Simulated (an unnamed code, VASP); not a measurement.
## Li2S in two plane-wave programs

One calculation is typed for both programs; each brings its own data sets and cutoff. How far apart do they land?

Program: the unnamed code. Level of theory: plane waves, with VASP 6.6.1 beside it; relaxation of cell and atoms at PBE. Results are calculated unless marked as measured.

### Step 1. The starting structure

It takes space group Fm-3m (No. 225, cubic). The conventional cell has a = 5.723 Å, b = 5.723 Å, c = 5.723 Å, α = 90.00°, β = 90.00°, γ = 90.00°. Nearest to Li lie 4 S at 2.48 Å. Nearest to S lie 8 Li at 2.48 Å. Farther neighbours and most contacts between anions are not listed.

Coordinates:

```cif
data_structure
_symmetry_space_group_name_H-M 'Fm-3m'
_symmetry_Int_Tables_number 225
_cell_length_a 5.7230
_cell_length_b 5.7230
_cell_length_c 5.7230
_cell_angle_alpha 90.000
_cell_angle_beta 90.000
_cell_angle_gamma 90.000
_cell_volume 187.44
loop_
_atom_site_label
_atom_site_type_symbol
_atom_site_symmetry_multiplicity
_atom_site_Wyckoff_symbol
_atom_site_fract_x
_atom_site_fract_y
_atom_site_fract_z
_atom_site_occupancy
Li1 Li 8 c 0.25000 0.75000 0.75000 1
S1 S 4 a 0.00000 0.00000 0.00000 1
```

### Step 2. VASP: relaxation of cell and atoms, PBE

The relaxed volume is the usual yardstick between codes: its relative difference is about their pressure difference at one cell divided by the bulk modulus.

Lines of VASP's logs that name or quote its potential files are left out.

INCAR

```
SYSTEM = Li2S
PREC = Accurate
ENCUT = 700
EDIFF = 1E-06
NELM = 100
ISMEAR = -1
SIGMA = 0.05
LREAL = .FALSE.
ALGO = Normal
GGA = PE
NBANDS = 12
LORBIT = 11
LWAVE = .FALSE.
LCHARG = .FALSE.
KPAR = 2
IBRION = 2
NSW = 60
ISIF = 3
EDIFFG = -0.01
```

POSCAR

```
Li2S
1.0
    0.0000000000      2.8615000000      2.8615000000
    2.8615000000      0.0000000000      2.8615000000
    2.8615000000      2.8615000000      0.0000000000
Li S
2 1
Direct
    0.2500000000      0.2500000000      0.2500000000
    0.7500000000      0.7500000000      0.7500000000
    0.0000000000      0.0000000000      0.0000000000
```

KPOINTS

```
Automatic mesh
0
Gamma
6 6 6
0 0 0
```

PAW data sets: Li_sv and S (PBE family, release 64).

Run with:

```bash
> mpirun -np 2 vasp_std
```

Numbers of over 12 decimals in the logs are rounded to 6 here.

The program printed:

```text
[banner, memory and clock lines left out]
running    2 mpi-ranks, on    1 nodes
 distrk:  each k-point on    1 cores,    2 groups
 distr:  one band on    1 cores,    1 groups

 POSCAR found type information on POSCAR LiS
 POSCAR found :  2 types and       3 ions
 LDA part: xc-table for (Slater+PW92), standard interpolation
 POSCAR, INCAR and KPOINTS ok, starting setup
 FFT: planning ... GRIDC
 FFT: planning ... GRID_SOFT
 FFT: planning ... GRID
 WAVECAR not read
 entering main loop
       N       E                     dE             d eps       ncg     rms          rms(c)
DAV:   1     0.524195928325E+02    0.52420E+02   -0.64227E+03   384   0.119E+03
DAV:   2    -0.554575397180E+01   -0.57965E+02   -0.55340E+02   496   0.231E+02
DAV:   3    -0.120557675350E+02   -0.65100E+01   -0.64745E+01   692   0.536E+01
DAV:   4    -0.122933417117E+02   -0.23757E+00   -0.23746E+00   548   0.119E+01
DAV:   5    -0.122994883260E+02   -0.61466E-02   -0.61462E-02   564   0.162E+00    0.384E+00
DAV:   6    -0.119985389472E+02    0.30095E+00   -0.53953E-01   460   0.310E+00    0.287E+00
DAV:   7    -0.119832367435E+02    0.15302E-01   -0.14351E-01   512   0.181E+00    0.177E+00
DAV:   8    -0.119949088133E+02   -0.11672E-01   -0.33350E-02   528   0.107E+00    0.731E-01
DAV:   9    -0.119943433274E+02    0.56549E-03   -0.10779E-03   500   0.209E-01    0.444E-01
DAV:  10    -0.119946001333E+02   -0.25681E-03   -0.18315E-03   424   0.225E-01    0.281E-01
DAV:  11    -0.119945611125E+02    0.39021E-04   -0.13010E-04   552   0.796E-02    0.993E-02
DAV:  12    -0.119945624421E+02   -0.13296E-05   -0.33960E-06   500   0.153E-02    0.728E-02
DAV:  13    -0.119945632346E+02   -0.79245E-06   -0.13614E-05   488   0.195E-02    0.285E-03
DAV:  14    -0.119945632686E+02   -0.34041E-07   -0.61494E-07   308   0.744E-03
   1 F= -.11994563E+02 E0= -.11994563E+02  d E =-.119946E+02
 curvature:   0.00 expect dE= 0.000E+00 dE for cont linesearch  0.000E+00
 trial: gam= 0.00000 g(F)=  0.203E-48 g(S)=  0.112E-02 ort = 0.000E+00 (trialstep = 0.100E+01)
 search vector abs. value=  0.112E-02
 bond charge predicted
       N       E                     dE             d eps       ncg     rms          rms(c)
DAV:   1    -0.119972134815E+02   -0.26502E-02   -0.32591E-02   392   0.121E+00    0.329E-01
DAV:   2    -0.119956437770E+02    0.15697E-02   -0.52795E-03   532   0.482E-01    0.151E-01
DAV:   3    -0.119953841945E+02    0.25958E-03   -0.78465E-04   432   0.154E-01    0.835E-02
DAV:   4    -0.119953661210E+02    0.18074E-04   -0.44281E-05   624   0.437E-02    0.424E-02
DAV:   5    -0.119953639714E+02    0.21496E-05   -0.12953E-05   740   0.220E-02    0.161E-02
DAV:   6    -0.119953634301E+02    0.54131E-06   -0.54994E-07   316   0.780E-03
   2 F= -.11995363E+02 E0= -.11995363E+02  d E =-.800161E-03
 trial-energy change:   -0.000800  1 .order   -0.000788   -0.001118   -0.000458
 step:   1.5909(harm=  1.6953)  dis= 0.00000  next Energy=   -11.995501 (dE=-0.938E-03)
 bond charge predicted
       N       E                     dE             d eps       ncg     rms          rms(c)
DAV:   1    -0.119961865601E+02   -0.82259E-03   -0.11500E-02   388   0.717E-01    0.197E-01
DAV:   2    -0.119956347555E+02    0.55180E-03   -0.18644E-03   532   0.287E-01    0.906E-02
DAV:   3    -0.119955429677E+02    0.91788E-04   -0.27680E-04   432   0.913E-02    0.489E-02
DAV:   4    -0.119955377246E+02    0.52431E-05   -0.15715E-05   612   0.260E-02    0.248E-02
DAV:   5    -0.119955376047E+02    0.11991E-06   -0.42324E-06   688   0.130E-02
   3 F= -.11995538E+02 E0= -.11995538E+02  d E =-.974336E-03
 curvature:  -0.83 expect dE=-0.506E-05 dE for cont linesearch -0.506E-05
 trial: gam=-0.06845 g(F)=  0.820E-50 g(S)=  0.610E-05 ort = 0.826E-04 (trialstep = 0.112E+01)
 search vector abs. value=  0.334E-07
 reached required accuracy - stopping structural energy minimisation
```

Hardware: 2 MPI ranks of Intel Xeon Platinum 8488C (Sapphire Rapids), shared host.

From OUTCAR (step 2):

```text
ion  position               nearest neighbor table
   1  0.250  0.250  0.250-   3 2.48   3 2.48   3 2.48   3 2.48
   2  0.750  0.750  0.750-   3 2.48   3 2.48   3 2.48   3 2.48
   3  0.000  0.000  0.000-   2 2.48   2 2.48   2 2.48   1 2.48   2 2.48   1 2.48   1 2.48   1 2.48

  LATTYP: Found a face centered cubic cell.
 ALAT       =     5.7230000000

 Subroutine GETGRP returns: Found 48 space group operations
 (whereof 48 operations were pure point group operations)

The static configuration has the point symmetry O_h .

 Found     16 irreducible k-points:

   k-points           NKPTS =     16   k-points in BZ     NKDIM =     16   number of bands    NBANDS=     12

   dimension x,y,z NGX =    36 NGY =   36 NGZ =   36
   dimension x,y,z NGXF=    72 NGYF=   72 NGZF=   72

   ENCUT  =  700.0 eV  51.45 Ry    7.17 a.u.   8.73  8.73  8.73*2*pi/ulx,y,z

   NELECT =      12.0000    total number of electrons

 k-points in reciprocal lattice and weights: Automatic mesh
   0.00000000  0.00000000  0.00000000       0.005
   0.16666667  0.00000000  0.00000000       0.037
   0.33333333  0.00000000  0.00000000       0.037
   0.50000000  0.00000000  0.00000000       0.019
   0.16666667  0.16666667  0.00000000       0.028
   0.33333333  0.16666667  0.00000000       0.111
   0.50000000  0.16666667  0.00000000       0.111
  -0.33333333  0.16666667  0.00000000       0.111
  -0.16666667  0.16666667  0.00000000       0.056
[...]
-0.33333333  0.33333333  0.16666667       0.111
  -0.33333333  0.50000000  0.16666667       0.056

 average (electrostatic) potential at core
       1 -61.7884       2 -61.7884       3 -87.8315

 E-fermi :   2.5254

 k-point     1 :       0.0000    0.0000    0.0000
  band No.  band energies     occupation
    ...
      2     -42.6795      2.00000
      3      -9.5664      2.00000
      4       1.4544      2.00000
      5       1.4544      2.00000
      6       1.4544      2.00000
      7       5.7170      0.00000
      8       7.6837      0.00000
      9       7.6837      0.00000
     10       7.6837      0.00000
     11      12.6303      0.00000
    ...

 k-point     2 :       0.1667    0.0000    0.0000
  band No.  band energies     occupation
    ...
      2     -42.6823      2.00000
      3      -9.4685      2.00000
      4       0.5044      2.00000
      5       1.3083      2.00000
      6       1.3083      2.00000
      7       6.3807      0.00000
      8       8.0564      0.00000
      9       8.0564      0.00000
     10       8.2835      0.00000
     11      11.4003      0.00000
    ...

 k-point     3 :       0.3333    0.0000    0.0000
  band No.  band energies     occupation
    ...
      2     -42.6896      2.00000
      3      -9.2536      2.00000
      4      -0.8535      2.00000
      5       1.0579      2.00000
      6       1.0579      2.00000
      7       7.1909      0.00000
      8       8.2076      0.00000
      9       8.2076      0.00000
     10       9.3975      0.00000
     11      11.8761      0.00000
    ...

  Total       -0.0112493     -0.0112493     -0.0112493      0.0000000      0.0000000      0.0000000
  in kB       -0.3891423     -0.3891423     -0.3891423      0.0000000      0.0000000      0.0000000
  external PRESSURE =      -0.3891423 kB  Pullay stress =       0.0000000 kB

  energy-cutoff  :      700.00
  volume of cell :       46.32
      direct lattice vectors                 reciprocal lattice vectors
    -0.000000000  2.850357878  2.850357878    -0.175416569  0.175416569  0.175416569
     2.850357878 -0.000000000  2.850357878     0.175416569 -0.175416569  0.175416569
     2.850357878  2.850357878 -0.000000000     0.175416569  0.175416569 -0.175416569

 POSITION                                       TOTAL-FORCE (eV/Angst)
 -----------------------------------------------------------------------------------
      1.42518      1.42518      1.42518        -0.000000     -0.000000     -0.000000
      4.27554      4.27554      4.27554         0.000000      0.000000      0.000000
      0.00000      0.00000      0.00000         0.000000     -0.000000      0.000000
 -----------------------------------------------------------------------------------
    total drift:                                0.000000      0.000000      0.000000

  FREE ENERGIE OF THE ION-ELECTRON SYSTEM (eV)
  ---------------------------------------------------
  free  energy   TOTEN  =       -11.9955376047 eV

  energy  without entropy=      -11.9955376047  energy(sigma->0) =      -11.99553760

 reached required accuracy - stopping structural energy minimisation

 total charge
# of ion       s       p       d       tot
------------------------------------------
    1        2.022   0.057   0.000   2.078
    2        2.022   0.057   0.000   2.078
    3        1.302   2.491   0.000   3.793
--------------------------------------------------
tot          5.345   2.605   0.000   7.949

[... 3 further parts left out ...]
```

CONTCAR:

```
Li2S
   1.00000000000000
    -0.0000000000000000    2.8503578780241368    2.8503578780241368
     2.8503578780241368   -0.0000000000000000    2.8503578780241368
     2.8503578780241368    2.8503578780241368   -0.0000000000000000
  Li              S
     2     1
Direct
     0.2500000000000000    0.2500000000000000    0.2500000000000000
     0.7500000000000000    0.7500000000000000    0.7500000000000000
     0.0000000000000000    0.0000000000000000    0.0000000000000000
```

The gap is read on the k-mesh alone, so it is an upper bound where the band edges lie off the mesh.

### Step 3. The unnamed code: relaxation of cell and atoms, PBE

The unnamed code runs on its default PAW (the set named soft_2) files.

The same cell, functional, mesh and smearing now go to the unnamed code, which takes its cutoff from its data sets.

input.yaml

```yaml
crystal:
  lattice:
    - [0.0, 2.8615, 2.8615]
    - [2.8615, 0.0, 2.8615]
    - [2.8615, 2.8615, 0.0]
  atoms:
    - { symbol: Li, position: [0.25, 0.25, 0.25] }
    - { symbol: Li, position: [0.75, 0.75, 0.75] }
    - { symbol: S, position: [0.0, 0.0, 0.0] }
hamiltonian:
  xc: pbe
  pseudopotentials: { kind: paw }
kpoints:
  mp_grid: { grid: [6, 6, 6] }
scf:
  occupations: { method: fermi_dirac, width: 0.05 }
relax:
  f_tol: 0.01
  max_steps: 60
  cell: { stress_tol: 0.05 }
output:
  forces: true
  stress: true
```

Run with:

```bash
> dft run input.yaml --threads 4 --pin off --max-ram 9216MiB --backend cpu --events-out ev --progress --plain --runs-dir out
```

The program printed:

```text
Engine: dft, aarch64-unknown-linux-gnu
Pseudopotentials: kind: paw
Pseudopotential: Li, paw, valence charge 3, recommended cutoff 420 eV (normal), Li.paw
Pseudopotential: S, paw, valence charge 6, recommended cutoff 420 eV (normal), S.paw
Functional definition: PBE
  parameter kappa = 0.804
  parameter beta = 0.066725
  exchange = pbe_x(kappa = kappa, mu = beta*pi^2/3)
  correlation = pbe_c(beta = beta)
Crystal: 3 atoms, lattice volume = 46.861 Å³
Basis set: ecut = 420 eV, 941 PW (Γ), exchange–correlation on 60×60×60 points (8 copies of the dense FFT grid, shifted against one another)
Bands: 10, of which v1, the nominal top of the filled ones, is band 6 counted from 1 (5 counted from 0)
Symmetry: 48 space group operations
Space group: Fm-3m (ITA 225), of the structure as read, at distance tolerance 3.6e-5 Å
k-points: 16 of 216
Non-local potential: Li, projectors of the file, l = 0: 3, l = 1: 2, l = 2: 1
Non-local potential: S, projectors of the file, l = 0: 2, l = 1: 2, l = 2: 2
PAW form: soft (Blöchl's): semilocal exchange-correlation on the pseudo side does not see the compensation charge
PAW one-centre angular grid: Li, 110 points (default); XC on 64 Gauss nodes
PAW one-centre angular grid: S, 110 points (default); XC on 64 Gauss nodes
Initial density: superposition of atomic densities (neutral atoms: chi_scale 0, normalization atom), corrected by the library's trained network
Initial wavefunctions: pseudopotential atomic-orbital guess
Functional: x = pbe(κ = 0.804, μ = 0.219515), c = pbe(β = 0.066725)
SCF iter   1: F=—  HF=-1315.505770 eV  |F-HF|=—  |Δ(HF+E_count)|=         —  Δρ=3.67e-4  dr2=7.10e-5  ethr=1.77e-3  ⟨swp⟩=5.0  Hψ=984  notcnv=0
preconditioner: auto → none  [insulator: Δε(μ)=3.401 eV  Ē_g=10.863 eV  σ=0.050 eV  W_gap=1.00  n_scr=8 (ndim 8)  ℏωp=15.3 eV  f_vac=0.002  D(μ)=0.00/eV (n_scr^D=0)  ε∞_Penn≈3.0]
SCF iter   2: F=—  HF=-1315.505588 eV  |F-HF|=—  |Δ(HF+E_count)|=   1.82e-4  Δρ=3.54e-4  dr2=9.42e-5  ethr=5.91e-7  ⟨swp⟩=2.4  Hψ=376  notcnv=0
SCF iter   3: F=—  HF=-1315.505575 eV  |F-HF|=—  |Δ(HF+E_count)|=   1.29e-5  Δρ=1.66e-4  dr2=1.78e-5  ethr=5.91e-7  ⟨swp⟩=2.4  Hψ=212  notcnv=0
SCF iter   4: F=—  HF=-1315.505590 eV  |F-HF|=—  |Δ(HF+E_count)|=   1.47e-5  Δρ=6.59e-5  dr2=3.25e-6  ethr=1.48e-7  ⟨swp⟩=2.0  Hψ=224  notcnv=0
SCF iter   5: F=—  HF=-1315.505589 eV  |F-HF|=—  |Δ(HF+E_count)|=   8.07e-7  Δρ=3.09e-5  dr2=7.11e-7  ethr=2.71e-8  ⟨swp⟩=1.6  Hψ=194  notcnv=0
SCF iter   6: F=-1315.505588 eV  HF=-1315.505589 eV  |F-HF|=6.05e-8  |Δ(HF+E_count)|=   2.05e-7  Δρ=1.05e-5  dr2=8.05e-8  ethr=8.33e-10  ⟨swp⟩=2.3  Hψ=550  notcnv=0
SCF 1 converged in 6 iterations: F = -1315.505588 eV  dr2 = 8.05e-8
  greatest PAW one-centre occupation: 1.000 electrons in one spin orbital (limit 2), on the Li atom at site 1 (counted from 0), in its partial waves of l = 0
relax step   1: F+E_penalty+E_count = -1315.50558849 eV  Δ(F+E_penalty+E_count) = +0.000e0 eV  max|allowed force component| = 1.079e-17 eV/Å  Δτ_max = 0.0000 Å  P = -0.361 GPa  Ω = 46.861 Å³  (6 SCF iters, dr2 threshold 1.00e-7 eV, accepted)
[...]
relax step   2: F+E_penalty+E_count = -1315.50601253 eV  Δ(F+E_penalty+E_count) = -4.240e-4 eV  max|allowed force component| = 3.701e-17 eV/Å  Δτ_max = 0.0000 Å  P = -0.128 GPa  Ω = 46.586 Å³  energy of the carried Pulay correction = +3.947e-6 eV  (3 SCF iters, dr2 threshold 3.00e-7 eV, accepted)
[...]
relax step   3: F+E_penalty+E_count = -1315.50607339 eV  Δ(F+E_penalty+E_count) = -6.086e-5 eV  max|allowed force component| = 6.168e-17 eV/Å  Δτ_max = 0.0000 Å  P = +0.002 GPa  Ω = 46.437 Å³  energy of the carried Pulay correction = +6.096e-6 eV  (4 SCF iters, dr2 threshold 4.08e-8 eV, accepted)
[...]
relax step   4: F+E_penalty+E_count = -1315.50606601 eV  Δ(F+E_penalty+E_count) = +7.387e-6 eV  max|allowed force component| = 4.009e-17 eV/Å  Δτ_max = 0.0000 Å  P = +0.002 GPa  Ω = 46.437 Å³  stress off target by 1.98e-3 GPa  SCF on the basis re-selected at this cell (its energy is not comparable with the rows above)  (4 SCF iters)
basis re-selected at this cell: Δ(F+E_penalty+E_count) = +7.387e-6 eV, ΔP = +0.000 GPa vs the last step (what re-selecting the basis moved, of the pressure what is left beyond the Pulay correction that the steps carried, after the strain that the cell walked since its last selection, with what the two solves' SCF thresholds leave and, on support functions, any second-order correction that the steps lacked; it is no measure of the basis error at this ecutwfc). The dense FFT grid was sized anew with the basis: this SCF ran on 27×27×27 points, the steps before it on 30×30×30, so part of this shift can come from that change (see relax.cell in the input reference). [rest of the remark cut]
SCF converged after 4 iterations
Free energy (F): -1315.506066 eV
Harris-Foulkes:  -1315.506066 eV  (|F-HF|=1.18e-11)
Internal energy: -1315.506066 eV  (E = F + TS)
E sigma→0 (E₀):  -1315.506066 eV
Fermi energy:    4.015969 eV
--- Per-component energies (eV) ---
  E_band       = -178.172560
  E_kinetic    = 152.610704
  E_local      = -369.662772  (includes V_loc(G=0)·N_el)
  E_nonlocal   = -38.086605
  E_hartree    = 112.331165
  E_xc         = -120.178739
  E_vxc        = -117.196062  (∫ρ·V_xc dr)
  E_paw        = -642.493129  (= ΣΔE_a)
  E_vpaw       = -30.500183  (= ΣTr[D̂ρ^β])
  E_aug_tail   = 0.000050  (compensation charges beyond the density's cutoff)
  E_ewald      = -410.026740
  E_smearing   = -0.000000  (= −TS)
  E_closure    = -0.000000  (closes the sum)
  Σ components = -1315.506066   (vs F -1315.506066, Δ=0.00e0)
--- Forces (eV/Å), atoms counted from 1 ---
  atom   1  Li    -0.00000000    -0.00000000    -0.00000000
  atom   2  Li     0.00000000     0.00000000    -0.00000000
  atom   3  S     -0.00000000     0.00000000    -0.00000000
  max |Σ_I F_I| component: 1.85e-17 eV/Å
--- Stress (GPa, compression-positive) ---
        0.001981      -0.000000      -0.000000
       -0.000000       0.001981      -0.000000
       -0.000000      -0.000000       0.001981
  P = ⅓ Tr σ = 0.0020 GPa (0.020 kbar)
--- Relaxed structure (3 steps of the walk, 3 accepted, 1 SCFs on fresh bases) ---
  F+E_penalty+E_count = -1315.50606601 eV   max|allowed force component| = 4.009e-17 eV/Å   (the final SCF, on the basis selected at the relaxed cell)
  cell:  # Å, volume = 46.4373 Å³
    - [0, 2.852850, 2.852850]
    - [2.852850, 0, 2.852850]
    - [2.852850, 2.852850, 0]
  atoms:
    - { symbol: Li, position: [0.25, 0.25, 0.25] }
    - { symbol: Li, position: [0.75, 0.75, 0.75] }
    - { symbol: S, position: [0, 0, 0] }
```

Run time: 0.72 s. Hardware: 4 threads of Arm Neoverse V2, shared host; peak memory 0.29 GiB; 2 s of CPU time.

### Step 4. Side by side

Known differences besides the PAW data sets themselves: both relaxations stop at a tolerance, which leaves soft axes loose, and VASP keeps its plane-wave basis; the cutoff is 420 eV in the unnamed code and 700 eV in VASP; VASP leaves aspherical gradient terms in its spheres out (LASPH is not set), the unnamed code keeps them; the unnamed code adds a Pulay correction to the stress that steers its cell, VASP none. Total energies have different zeros and are not compared.

Both answers:

| quantity | unnamed code | VASP | difference |
| --- | --- | --- | --- |
| volume (Å³) | 46.44 | 46.32 | +0.26 % |
| edge a after relaxation, in the typed setting (Å) | 4.035 | 4.031 | +0.09 % |

The walks stopped with 0.00 GPa left in the unnamed code and -0.04 GPa in VASP; each walk ends within a tolerance, so the volume difference is uncertain by about these residues over the bulk modulus, most in soft cells.

### Step 5. Results

| Item | Value |
| --- | --- |
| difference in volume (relaxation of cell and atoms, PBE) | 0.26 % |

The difference in volume is 0.26 % (relaxation of cell and atoms, PBE), within the 1.2 % picked in this series as the mark of a large difference, as far as the stopping tolerances let one tell. How closely two codes agree says nothing of how well the functional describes the real material.

[Lines on the potential files, build, host, timing and source positions are cut from VASP's logs without a mark.]

[Logs are printed without paths, hosts, clocks, repeated set-up lines and the standing remarks that a program may print on its own settings, such as how far it seeks lower states.]

[Hosts, paths, dates, database ids (printed as entryN), source tags and the programs' standing remarks are cut or masked in the printed files.]
